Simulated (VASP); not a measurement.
# CaPb3 (Pm-3m) in VASP: single point with PBEsol

Aim: the single point of CaPb3 with PBEsol.

Program: VASP 6.6.1. These are calculated values, not measurements. Logs are shortened: lines on timing, memory, paths and dates and some standing lists are left out, and cuts for length are marked.

## 1. The crystal as given

It takes space group Pm-3m (No. 221, cubic). The conventional cell has a = 4.891 Å, b = 4.891 Å, c = 4.891 Å, α = 90.00°, β = 90.00°, γ = 90.00°. Ca (site symmetry m-3m) has 12 Pb at 3.46 Å as nearest neighbours. Pb (site symmetry 4/mmm) is surrounded by 4 Ca at 3.46 Å and 8 Pb at 3.46 Å.

## 2. Single point, PBEsol

Input file INCAR:

```
SYSTEM = CaPb3
ALGO = Fast
EDIFF = 1E-7
ENCUT = 520
GGA = PS
ISIF = 2
ISMEAR = 1
LASPH = .TRUE.
LCHARG = .FALSE.
LREAL = .FALSE.
LWAVE = .FALSE.
NBANDS = 34
NELM = 100
PREC = Accurate
SIGMA = 0.1
```

Input file KPOINTS:

```
k-points
0
G
  5 5 5
  0 0 0
```

Input file POSCAR:

```
CaPb3
1.0
    4.8910000000      0.0000000000      0.0000000000
    0.0000000000      4.8910000000      0.0000000000
    0.0000000000      0.0000000000      4.8910000000
Ca Pb
1 3
Direct
    0.0000000000      0.0000000000      0.0000000000
    0.0000000000      0.5000000000      0.5000000000
    0.5000000000      0.0000000000      0.5000000000
    0.5000000000      0.5000000000      0.0000000000
```

Potentials or basis: VASP PAW PBE potentials, release 64 (Ca_sv, Pb_d).

Run with:

```
$ cat potpaw_PBE.64/Ca_sv/POTCAR potpaw_PBE.64/Pb_d/POTCAR > POTCAR
$ mpirun -np 1 vasp_std > vasp.out
```

OUTCAR:

```text
SYSTEM = CaPb3
   EDIFF = 1E-7
   ENCUT = 520
   GGA = PS
   ISIF = 2
   ISMEAR = 1
   LASPH = .TRUE.
   LREAL = .FALSE.
   NELM = 100
   PREC = Accurate

 ion  position               nearest neighbor table
   1  0.000  0.000  0.000-   2 3.46   3 3.46   4 3.46   2 3.46   3 3.46   2 3.46   4 3.46   2 3.46
                             3 3.46   4 3.46   3 3.46   4 3.46
   2  0.000  0.500  0.500-   1 3.46   3 3.46   4 3.46   1 3.46   4 3.46   1 3.46   3 3.46   1 3.46
                             3 3.46   4 3.46   4 3.46   3 3.46
   3  0.500  0.000  0.500-   1 3.46   2 3.46   4 3.46   1 3.46   4 3.46   2 3.46   4 3.46   4 3.46
                             1 3.46   2 3.46   1 3.46   2 3.46
   4  0.500  0.500  0.000-   1 3.46   2 3.46   3 3.46   2 3.46   3 3.46   1 3.46   3 3.46   3 3.46
                             1 3.46   2 3.46   2 3.46   1 3.46

  LATTYP: Found a simple cubic cell.
 ALAT       =     4.8910000000

  Lattice vectors:

 A1 = (   4.8910000000,   0.0000000000,   0.0000000000)
 A2 = (   0.0000000000,   4.8910000000,   0.0000000000)
 A3 = (   0.0000000000,   0.0000000000,   4.8910000000)

Analysis of symmetry for initial positions (statically):
=====================================================================
 Subroutine PRICEL returns:
 Original cell was already a primitive cell.

 Routine SETGRP: Setting up the symmetry group for a
 simple cubic supercell.

 Subroutine GETGRP returns: Found 48 space group operations
 (whereof 48 operations were pure point group operations)
 out of a pool of 48 trial point group operations.

The static configuration has the point symmetry O_h .

Analysis of symmetry for dynamics (positions and initial velocities):
=====================================================================
 Subroutine PRICEL returns:
 Original cell was already a primitive cell.

 Routine SETGRP: Setting up the symmetry group for a
 simple cubic supercell.

 Subroutine GETGRP returns: Found 48 space group operations
 (whereof 48 operations were pure point group operations)
 out of a pool of 48 trial point group operations.

The dynamic configuration has the point symmetry O_h .

 Subroutine INISYM returns: Found 48 space group operations
 (whereof 48 operations are pure point group operations),
 and found     1 'primitive' translations

----------------------------------------------------------------------------------------

                                     Primitive cell

  volume of cell :     117.0019

  direct lattice vectors                    reciprocal lattice vectors
     4.891000000  0.000000000  0.000000000     0.204457166  0.000000000  0.000000000
     0.000000000  4.891000000  0.000000000     0.000000000  0.204457166  0.000000000
     0.000000000  0.000000000  4.891000000     0.000000000  0.000000000  0.204457166

  length of vectors
     4.891000000  4.891000000  4.891000000     0.204457166  0.204457166  0.204457166

  position of ions in fractional coordinates (direct lattice)
     0.000000000  0.000000000  0.000000000
     0.000000000  0.500000000  0.500000000
     0.500000000  0.000000000  0.500000000
     0.500000000  0.500000000  0.000000000

  ion indices of the primitive-cell ions
   primitive index   ion index
                 1           1
                 2           2
                 3           3
                 4           4

----------------------------------------------------------------------------------------

 KPOINTS: k-points

Automatic generation of k-mesh.
 Grid dimensions read from file:
 generate k-points for:    5    5    5

 Generating k-lattice:

  Cartesian coordinates                     Fractional coordinates (reciprocal lattice)
     0.040891433  0.000000000  0.000000000     0.200000000  0.000000000  0.000000000
     0.000000000  0.040891433  0.000000000     0.000000000  0.200000000  0.000000000
     0.000000000  0.000000000  0.040891433     0.000000000  0.000000000  0.200000000

  Length of vectors
     0.040891433  0.040891433  0.040891433

  Shift w.r.t. Gamma in fractional coordinates (k-lattice)
     0.000000000  0.000000000  0.000000000

 Subroutine IBZKPT returns following result:
 ===========================================

 Found     10 irreducible k-points:

 Following reciprocal coordinates:
            Coordinates               Weight
  0.000000  0.000000  0.000000      1.000000
  0.200000  0.000000  0.000000      6.000000
  0.400000  0.000000  0.000000      6.000000
  0.200000  0.200000  0.000000     12.000000
  0.400000  0.200000  0.000000     24.000000
  0.400000  0.400000  0.000000     12.000000
  0.200000  0.200000  0.200000      8.000000
  0.400000  0.200000  0.200000     24.000000
  0.400000  0.400000  0.200000     24.000000
  0.400000  0.400000  0.400000      8.000000
   k-points           NKPTS =     10   k-points in BZ     NKDIM =     10   number of bands    NBANDS=     34
   number of dos      NEDOS =    301   number of ions     NIONS =      4
   total plane-waves  NPLWV =  46656
   dimension x,y,z NGX =    36 NGY =   36 NGZ =   36
   dimension x,y,z NGXF=    72 NGYF=   72 NGZF=   72
   ions per type =               1   3
   NGX,Y,Z   is equivalent  to a cutoff of  12.24, 12.24, 12.24 a.u.
   NGXF,Y,Z  is equivalent  to a cutoff of  24.47, 24.47, 24.47 a.u.
 SYSTEM =  CaPb3
   PREC   = accura    normal or accurate (medium, high low for compatibility)
   ISTART =      0    job   : 0-new  1-cont  2-samecut
   ICHARG =      2    charge: 1-file 2-atom 10-const
   ISPIN  =      1    spin polarized calculation?
   LNONCOLLINEAR =      F non collinear calculations
   LSORBIT =      F    spin-orbit coupling
   LASPH  =      T    aspherical Exc in radial PAW
   ENCUT  =  520.0 eV  38.22 Ry    6.18 a.u.   9.09  9.09  9.09*2*pi/ulx,y,z
   NELM   =    100;   NELMIN=  2; NELMDL= -5     # of ELM steps
   EDIFF  = 0.1E-06   stopping-criterion for ELM
   LREAL  =      F    real-space projection
   EDIFFG = 0.1E-05   stopping-criterion for IOM
   NSW    =      0    number of steps for IOM
   IBRION =     -1    ionic relax: 0-MD 1-quasi-New 2-CG
   NFREE  =      0    steps in history (QN), initial steepest desc. (CG)
   ISIF   =      2    stress and relaxation
   ISYM   =      2    0-nonsym 1-usesym 2-fastsym
   POTIM  = 0.5000    time-step for ionic-motion
   TEBEG  =    0.0;   TEEND  =   0.0 temperature during run
   PSTRESS=    0.0 pullay stress
   NELECT =      52.0000    total number of electrons
   NUPDOWN=      -1.0000    fix difference up-down
   EMIN   =  10.00;   EMAX   =-10.00  energy-range for DOS
   EFERMI =   0.00;   METHOD = LEGACY
   ISMEAR =     1;   SIGMA  =   0.10  broadening in eV -4-tet -1-fermi 0-gaus
   EFERMI_NEDOS =   21; number of points for ismear=-14 and -15
   IALGO  =     68    algorithm
   IMIX   =      4    mixing-type and parameters
     AMIX     =   0.40;   BMIX     =  1.00
     AMIX_MAG =   1.60;   BMIX_MAG =  1.00
  volume/ion in A,a.u.               =      29.25       197.39
  Fermi-wavevector in a.u.,A,eV,Ry     =   1.249333  2.360897 21.236428  1.560833
  Thomas-Fermi vector in A             =   2.383379
   LORBIT       =      0    0 simple, 1 ext, 2 COOP (PROOUT), +10 PAW based schemes
   GGA     = PS    functional components
   LHFCALC =     F    Hartree Fock is set to
   AEXX    =    0.0000 exact exchange contribution
   IVDW    =     0    specifies the selected vdW correction
   LEPSILON=     F    determine dielectric tensor
   LRPA    =     F    only Hartree local field effects (RPA)
 non-spin polarized calculation
 RMM-DIIS sequential band-by-band and
 Methfessel and Paxton  Order N= 1 SIGMA  =   0.10
  energy-cutoff  :      520.00
  volume of cell :      117.00
 maximum number of plane-waves:      3174
   NGX = 19   NGY = 19   NGZ = 19

 number of electron      52.0000006 magnetization

 Free energy of the ion-electron system (eV)
  ---------------------------------------------------
  ext. energy  EPLUGINS =         0.00000000
  ---------------------------------------------------
  free energy    TOTEN  =       -15.41374758 eV

  energy without entropy =      -15.41601171  energy(sigma->0) =      -15.41450229

 E-fermi :   6.4239     XC(G=0): -10.1378

 val. band max:        6.3666476937   @ k =   0.4000   0.2000   0.2000
 cond. band min:       6.4885396212   @ k =   0.4000   0.2000   0.0000
 fundamental gap:      0.1218919275
 Fermi energy:         6.4239467631

 k-point     1 :       0.0000    0.0000    0.0000
  band No.  band energies     occupation
      1     -34.8291      2.00000
      2     -15.9388      2.00000
      3     -15.9388      2.00000
      4     -15.9388      2.00000
      5     -10.5518      2.00000
      6     -10.5518      2.00000
[... 26 lines left out ...]
     33       9.1524      0.00000
     34       9.1524      0.00000

 k-point     2 :       0.2000    0.0000    0.0000
  band No.  band energies     occupation
      1     -34.8290      2.00000
      2     -15.9436      2.00000
      3     -15.9394      2.00000
      4     -15.9394      2.00000
      5     -10.5453      2.00000
      6     -10.5125      2.00000
[... 26 lines left out ...]
     33      10.1596      0.00000
     34      10.2095      0.00000

 k-point     3 :       0.4000    0.0000    0.0000
  band No.  band energies     occupation
      1     -34.8289      2.00000
      2     -15.9514      2.00000
      3     -15.9404      2.00000
      4     -15.9404      2.00000
      5     -10.5339      2.00000
      6     -10.4426      2.00000
[... 26 lines left out ...]
     33       9.6182      0.00000
     34      11.7175      0.00000
[... 186 lines left out ...]
 k-point     9 :       0.4000    0.4000    0.2000
  band No.  band energies     occupation
      1     -34.8286      2.00000
      2     -15.9485      2.00000
      3     -15.9475      2.00000
      4     -15.9433      2.00000
      5     -10.4563      2.00000
      6     -10.4306      2.00000
[... 26 lines left out ...]
     33      10.2099      0.00000
     34      11.4474      0.00000

 k-point    10 :       0.4000    0.4000    0.4000
  band No.  band energies     occupation
      1     -34.8285      2.00000
      2     -15.9470      2.00000
      3     -15.9458      2.00000
      4     -15.9458      2.00000
      5     -10.4621      2.00000
      6     -10.4363      2.00000
[... 26 lines left out ...]
     33      11.4517      0.00000
     34      11.6243      0.00000

------------------------ aborting loop because EDIFF is reached ----------------------------------------

  FORCE on cell =-STRESS in cart. coord.  units (eV):
  Direction    XX          YY          ZZ          XY          YZ          ZX
  --------------------------------------------------------------------------------------
  -------------------------------------------------------------------------------------
  Total       -0.3624409     -0.3624409     -0.3624409      0.0000000      0.0000000      0.0000000
  in kB       -4.9631205     -4.9631205     -4.9631205      0.0000000      0.0000000      0.0000000
  external PRESSURE =      -4.9631205 kB  Pullay stress =       0.0000000 kB

 VOLUME and BASIS-vectors are now :
 -----------------------------------------------------------------------------
  energy-cutoff  :      520.00
  volume of cell :      117.00
      direct lattice vectors                 reciprocal lattice vectors
     4.891000000  0.000000000  0.000000000     0.204457166  0.000000000  0.000000000
     0.000000000  4.891000000  0.000000000     0.000000000  0.204457166  0.000000000
     0.000000000  0.000000000  4.891000000     0.000000000  0.000000000  0.204457166

 POSITION                                       TOTAL-FORCE (eV/Angst)
 -----------------------------------------------------------------------------------
      0.00000      0.00000      0.00000         0.000000      0.000000      0.000000
      0.00000      2.44550      2.44550         0.000000      0.000000      0.000000
      2.44550      0.00000      2.44550         0.000000      0.000000      0.000000
      2.44550      2.44550      0.00000         0.000000      0.000000      0.000000
 -----------------------------------------------------------------------------------
    total drift:                                0.000000      0.000000      0.000000

  FREE ENERGIE OF THE ION-ELECTRON SYSTEM (eV)
  ---------------------------------------------------
  free  energy   TOTEN  =       -15.4137475768 eV

  energy  without entropy=      -15.4160117061  energy(sigma->0) =      -15.41450229
```

Run time: 65 s. Hardware: 1 thread of Intel Xeon Platinum 8488C (Sapphire Rapids), shared host; peak memory 0.21 GiB.

Results:

```yaml
Free_energy: -15.4137 eV
Pressure: -0.5 GPa
Band_gap_on_the_k_mesh: none (metal or under the smearing width)
```

Caveat: the PAW data sets were made with another functional, which shifts forces and pressure a little. Spin-orbit coupling is left out, which matters for the levels of Pb.
